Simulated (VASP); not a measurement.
# HfPbO3 (Pm-3m) in VASP: dielectric tensor with PBEsol

Aim: the dielectric tensor of HfPbO3 with PBEsol.

All numbers are computed with VASP 6.6.1; they aren't measurements. Logs are shortened: lines on timing, memory, paths and dates and some standing lists are left out, and cuts for length are marked.

**1. Starting point**

It takes space group Pm-3m (No. 221, cubic). Conventional cell: a = 4.155 Å, b = 4.155 Å, c = 4.155 Å, α = 90.00°, β = 90.00°, γ = 90.00°. Hf (site symmetry m-3m) has 6 O at 2.08 Å as nearest neighbours. Around Pb (site symmetry m-3m) lie 12 O at 2.94 Å. O (site symmetry 4/mmm) is surrounded by 2 Hf at 2.08 Å.

The cell comes from a database or a generator and needn't be the stable form of this composition.

**2. Dielectric tensor, PBEsol**

INCAR reads:

```
SYSTEM = HfPbO3
  PREC = Accurate
  ENCUT = 520
  EDIFF = 1E-8
  ISMEAR = 0
  SIGMA = 0.01
  LREAL = .False.
  LASPH = .True.
  NELM = 60
  ALGO = Normal
  ISIF = 2
  LWAVE = .False.
  LCHARG = .False.
  GGA = PS
  LEPSILON = .True.
```

KPOINTS reads:

```
regular mesh
0
Gamma
  4 4 4
  0 0 0
```

POSCAR reads:

```
HfPbO3
1.0
    4.1554810000      0.0000000000      0.0000000000
    0.0000000000      4.1554810000      0.0000000000
    0.0000000000      0.0000000000      4.1554810000
Hf Pb O
1 1 3
Direct
    0.5000000000      0.5000000000      0.5000000000
    0.0000000000      0.0000000000      0.0000000000
    0.0000000000      0.5000000000      0.5000000000
    0.5000000000      0.0000000000      0.5000000000
    0.5000000000      0.5000000000      0.0000000000
```

Potentials or basis: VASP PAW PBE potentials, release 64 (Hf_pv, Pb_d, O).

Run with:

```
> cat potpaw_PBE.64/Hf_pv/POTCAR potpaw_PBE.64/Pb_d/POTCAR potpaw_PBE.64/O/POTCAR > POTCAR
> mpirun -np 1 vasp_std > vasp.out
```

OUTCAR:

```text
SYSTEM = HfPbO3
   PREC = Accurate
   ENCUT = 520
   EDIFF = 1E-8
   ISMEAR = 0
   LREAL = .False.
   LASPH = .True.
   NELM = 60
   ISIF = 2
   GGA = PS
   LEPSILON = .True.

 ion  position               nearest neighbor table
   1  0.500  0.500  0.500-   3 2.08   4 2.08   5 2.08   5 2.08   4 2.08   3 2.08   2 3.60   2 3.60
                             2 3.60   2 3.60   2 3.60   2 3.60   2 3.60   2 3.60
   2  0.000  0.000  0.000-   3 2.94   4 2.94   5 2.94   3 2.94   4 2.94   3 2.94   5 2.94   3 2.94
                             4 2.94   5 2.94   4 2.94   5 2.94   1 3.60   1 3.60   1 3.60   1 3.60
   3  0.000  0.500  0.500-   1 2.08   1 2.08   2 2.94   2 2.94   2 2.94   2 2.94
   4  0.500  0.000  0.500-   1 2.08   1 2.08   2 2.94   2 2.94   2 2.94   2 2.94
   5  0.500  0.500  0.000-   1 2.08   1 2.08   2 2.94   2 2.94   2 2.94   2 2.94

  LATTYP: Found a simple cubic cell.
 ALAT       =     4.1554810000

  Lattice vectors:

 A1 = (   4.1554810000,   0.0000000000,   0.0000000000)
 A2 = (   0.0000000000,   4.1554810000,   0.0000000000)
 A3 = (   0.0000000000,   0.0000000000,   4.1554810000)

Analysis of symmetry for initial positions (statically):
=====================================================================
 Subroutine PRICEL returns:
 Original cell was already a primitive cell.

 Routine SETGRP: Setting up the symmetry group for a
 simple cubic supercell.

 Subroutine GETGRP returns: Found 48 space group operations
 (whereof 48 operations were pure point group operations)
 out of a pool of 48 trial point group operations.

The static configuration has the point symmetry O_h .

Analysis of symmetry for dynamics (positions and initial velocities):
=====================================================================
 Subroutine PRICEL returns:
 Original cell was already a primitive cell.

 Routine SETGRP: Setting up the symmetry group for a
 simple cubic supercell.

 Subroutine GETGRP returns: Found 48 space group operations
 (whereof 48 operations were pure point group operations)
 out of a pool of 48 trial point group operations.

The dynamic configuration has the point symmetry O_h .

 Subroutine INISYM returns: Found 48 space group operations
 (whereof 48 operations are pure point group operations),
 and found     1 'primitive' translations

----------------------------------------------------------------------------------------

                                     Primitive cell

  volume of cell :      71.7569

  direct lattice vectors                    reciprocal lattice vectors
     4.155481000  0.000000000  0.000000000     0.240646029  0.000000000  0.000000000
     0.000000000  4.155481000  0.000000000     0.000000000  0.240646029  0.000000000
     0.000000000  0.000000000  4.155481000     0.000000000  0.000000000  0.240646029

  length of vectors
     4.155481000  4.155481000  4.155481000     0.240646029  0.240646029  0.240646029

  position of ions in fractional coordinates (direct lattice)
     0.500000000  0.500000000  0.500000000
     0.000000000  0.000000000  0.000000000
     0.000000000  0.500000000  0.500000000
     0.500000000  0.000000000  0.500000000
     0.500000000  0.500000000  0.000000000

  ion indices of the primitive-cell ions
   primitive index   ion index
                 1           1
                 2           2
                 3           3
                 4           4
                 5           5

----------------------------------------------------------------------------------------

 KPOINTS: regular mesh

Automatic generation of k-mesh.
 Grid dimensions read from file:
 generate k-points for:    4    4    4

 Generating k-lattice:

  Cartesian coordinates                     Fractional coordinates (reciprocal lattice)
     0.060161507  0.000000000  0.000000000     0.250000000  0.000000000  0.000000000
     0.000000000  0.060161507  0.000000000     0.000000000  0.250000000  0.000000000
     0.000000000  0.000000000  0.060161507     0.000000000  0.000000000  0.250000000

  Length of vectors
     0.060161507  0.060161507  0.060161507

  Shift w.r.t. Gamma in fractional coordinates (k-lattice)
     0.000000000  0.000000000  0.000000000

 Subroutine IBZKPT returns following result:
 ===========================================

 Found     10 irreducible k-points:

 Following reciprocal coordinates:
[... 30 lines left out ...]
   LREAL  =      F    real-space projection
   EDIFFG = 0.1E-06   stopping-criterion for IOM
   NSW    =      0    number of steps for IOM
   IBRION =     -1    ionic relax: 0-MD 1-quasi-New 2-CG
   NFREE  =      0    steps in history (QN), initial steepest desc. (CG)
   ISIF   =      2    stress and relaxation
   ISYM   =      2    0-nonsym 1-usesym 2-fastsym
   POTIM  = 0.5000    time-step for ionic-motion
   TEBEG  =    0.0;   TEEND  =   0.0 temperature during run
   PSTRESS=    0.0 pullay stress
   NELECT =      42.0000    total number of electrons
   NUPDOWN=      -1.0000    fix difference up-down
   EMIN   =  10.00;   EMAX   =-10.00  energy-range for DOS
   EFERMI =   0.00;   METHOD = LEGACY
   ISMEAR =     0;   SIGMA  =   0.01  broadening in eV -4-tet -1-fermi 0-gaus
   EFERMI_NEDOS =   21; number of points for ismear=-14 and -15
   IALGO  =     38    algorithm
   IMIX   =      4    mixing-type and parameters
     AMIX     =   0.40;   BMIX     =  1.00
     AMIX_MAG =   1.60;   BMIX_MAG =  1.00
  volume/ion in A,a.u.               =      14.35        96.85
  Fermi-wavevector in a.u.,A,eV,Ry     =   1.369420  2.587828 25.515152  1.875311
  Thomas-Fermi vector in A             =   2.495297
   LORBIT       =      0    0 simple, 1 ext, 2 COOP (PROOUT), +10 PAW based schemes
   GGA     = PS    functional components
   LHFCALC =     F    Hartree Fock is set to
   AEXX    =    0.0000 exact exchange contribution
   IVDW    =     0    specifies the selected vdW correction
   LEPSILON=     T    determine dielectric tensor
   LRPA    =     F    only Hartree local field effects (RPA)
 non-spin polarized calculation
 Gauss-broadening in eV      SIGMA  =   0.01
  energy-cutoff  :      520.00
  volume of cell :       71.76
 maximum number of plane-waves:      1956
 NGX is ok and might be reduce to    32
   NGX = 15   NGY = 15   NGZ = 15

--------------------------------------- Ionic step        1  -------------------------------------------

 number of electron      42.0000007 magnetization

 E-fermi :   3.9141     XC(G=0): -11.2220

 val. band max:        3.8621980072   @ k =   0.5000   0.5000   0.0000
 cond. band min:       6.1711245517   @ k =   0.5000   0.0000   0.0000
 fundamental gap:      2.3089265445
 Fermi energy:         3.9140661692

 k-point     1 :       0.0000    0.0000    0.0000
  band No.  band energies     occupation
      1     -24.8716      2.00000
      2     -24.8716      2.00000
      3     -24.8716      2.00000
      4     -13.1403      2.00000
      5     -12.4499      2.00000
      6     -12.4499      2.00000
[... 269 lines left out ...]
     24       9.5379      0.00000
     25      11.7454      0.00000

  FORCE on cell =-STRESS in cart. coord.  units (eV):
  Direction    XX          YY          ZZ          XY          YZ          ZX
  --------------------------------------------------------------------------------------
  -------------------------------------------------------------------------------------
  Total       -2.6176668     -2.6176668     -2.6176668     -0.0000000     -0.0000000      0.0000000
  in kB      -58.4468419    -58.4468419    -58.4468419     -0.0000000     -0.0000000      0.0000000
  external PRESSURE =     -58.4468419 kB  Pullay stress =       0.0000000 kB

 VOLUME and BASIS-vectors are now :
 -----------------------------------------------------------------------------
  energy-cutoff  :      520.00
  volume of cell :       71.76
      direct lattice vectors                 reciprocal lattice vectors
     4.155481000  0.000000000  0.000000000     0.240646029  0.000000000  0.000000000
     0.000000000  4.155481000  0.000000000     0.000000000  0.240646029  0.000000000
     0.000000000  0.000000000  4.155481000     0.000000000  0.000000000  0.240646029

 POSITION                                       TOTAL-FORCE (eV/Angst)
 -----------------------------------------------------------------------------------
      2.07774      2.07774      2.07774         0.000000      0.000000      0.000000
      0.00000      0.00000      0.00000         0.000000      0.000000      0.000000
      0.00000      2.07774      2.07774         0.000000      0.000000      0.000000
      2.07774      0.00000      2.07774         0.000000      0.000000      0.000000
      2.07774      2.07774      0.00000         0.000000      0.000000      0.000000
 -----------------------------------------------------------------------------------
    total drift:                                0.000000     -0.000000     -0.000000

  FREE ENERGIE OF THE ION-ELECTRON SYSTEM (eV)
  ---------------------------------------------------
  free  energy   TOTEN  =       -42.9945752198 eV

  energy  without entropy=      -42.9945752198  energy(sigma->0) =      -42.99457522

 HEAD OF MICROSCOPIC STATIC DIELECTRIC TENSOR (INDEPENDENT PARTICLE, excluding Hartree and local field effects)
 ------------------------------------------------------
           7.375237    -0.000000     0.000000
          -0.000000     7.375237    -0.000000
          -0.000000     0.000000     7.375237
 ------------------------------------------------------

 Free energy of the ion-electron system (eV)
  ---------------------------------------------------
  ---------------------------------------------------
  free energy    TOTEN  =        -1.28682132 eV

  energy without entropy =       -1.28682132

------------------------ aborting loop because EDIFF is reached ----------------------------------------

--------------------------------------- Ionic step        2  -------------------------------------------

------------------------ aborting loop because EDIFF is reached ----------------------------------------

--------------------------------------- Ionic step        3  -------------------------------------------

 Free energy of the ion-electron system (eV)
  ---------------------------------------------------
  ---------------------------------------------------
  free energy    TOTEN  =        -1.28682251 eV

  energy without entropy =       -1.28682251

------------------------ aborting loop because EDIFF is reached ----------------------------------------

 PIEZOELECTRIC TENSOR FIELD DIRECTION 3  (e Angst)
 -----------------------------------------------------------------------------
     0.00601  0.00000  0.00000           ( -0.00003  0.00000  0.00000)
     0.00000  0.00601 -0.00000           (  0.00000 -0.00003  0.00000)
     0.00000  0.00000 -0.01061           (  0.00000  0.00000 -0.00003)

 PIEZOELECTRIC TENSOR FIELD DIRECTION 3  (C/m^2)
 -----------------------------------------------------------------------------
     0.00134  0.00000  0.00000
     0.00000  0.00134 -0.00000
     0.00000  0.00000 -0.00237

 MACROSCOPIC STATIC DIELECTRIC TENSOR (including local field effects in DFT)
 ------------------------------------------------------
           7.126667    -0.000000     0.000000
           0.000000     7.126667    -0.000000
           0.000000    -0.000000     7.126667
 ------------------------------------------------------

 PIEZOELECTRIC TENSOR (including local field effects)  for field in x, y, z        (e  Angst)
          XX          YY          ZZ          XY          YZ          ZX
  --------------------------------------------------------------------------------
  x     0.00000     0.00000     0.00000     0.00000     0.00000     0.00000
  y     0.00000     0.00000     0.00000     0.00000     0.00000     0.00000
  z     0.00000     0.00000     0.00000     0.00000     0.00000     0.00000

 PIEZOELECTRIC TENSOR (including local field effects)  for field in x, y, z        (C/m^2)
          XX          YY          ZZ          XY          YZ          ZX
  --------------------------------------------------------------------------------
  x     0.00000     0.00000     0.00000     0.00000     0.00000     0.00000
  y     0.00000     0.00000     0.00000     0.00000     0.00000     0.00000
  z     0.00000     0.00000     0.00000     0.00000     0.00000     0.00000

 BORN EFFECTIVE CHARGES (including local field effects) (in |e|, cummulative output)
 ---------------------------------------------------------------------------------
 ion    1
    1     5.71320     0.00000    -0.00000
    2     0.00000     5.71320    -0.00000
    3    -0.00000    -0.00000     5.71320
 ion    2
    1     3.94495     0.00000     0.00000
    2     0.00000     3.94495    -0.00000
    3     0.00000     0.00000     3.94495
 ion    3
    1    -4.69449     0.00000    -0.00000
    2     0.00000    -2.48183     0.00000
    3     0.00000     0.00000    -2.48183
 ion    4
    1    -2.48183    -0.00000     0.00000
    2     0.00000    -4.69449    -0.00000
    3     0.00000    -0.00000    -2.48183
 ion    5
    1    -2.48183     0.00000     0.00000
    2    -0.00000    -2.48183     0.00000
    3     0.00000     0.00000    -4.69449
```

Run time: 2.4 min. Hardware: 1 thread of Intel Xeon Platinum 8375C at 2.90GHz (Ice Lake), shared host; peak memory 0.25 GiB.

What came out:

* Band gap on the k mesh: 2.31 eV, indirect (least direct gap 2.38 eV)
* Electronic dielectric tensor (diagonal): 7.13
* Born charges (mean of the diagonal): Hf +5.71; Pb +3.94; O -3.22 e

Electronic dielectric tensor:
```
7.13 0.00 0.00
0.00 7.13 0.00
0.00 0.00 7.13
```

Born effective charge tensors (e):
atom 1, Hf
```
5.71 0.00 0.00
0.00 5.71 0.00
0.00 0.00 5.71
```
atom 2, Pb
```
3.94 0.00 0.00
0.00 3.94 0.00
0.00 0.00 3.94
```
atom 3, O
```
-4.69  0.00  0.00
 0.00 -2.48  0.00
 0.00  0.00 -2.48
```
atom 4, O
```
-2.48  0.00  0.00
 0.00 -4.69  0.00
 0.00  0.00 -2.48
```
atom 5, O
```
-2.48  0.00  0.00
 0.00 -2.48  0.00
 0.00  0.00 -4.69
```

Caveat: the PAW data sets were made with another functional, which shifts forces and pressure a little; spin-orbit coupling is left out, which as a rule narrows the gap of such compounds by several tenths of an eV. Expect the measured gap to be larger: semilocal functionals such as PBEsol lack the derivative discontinuity.
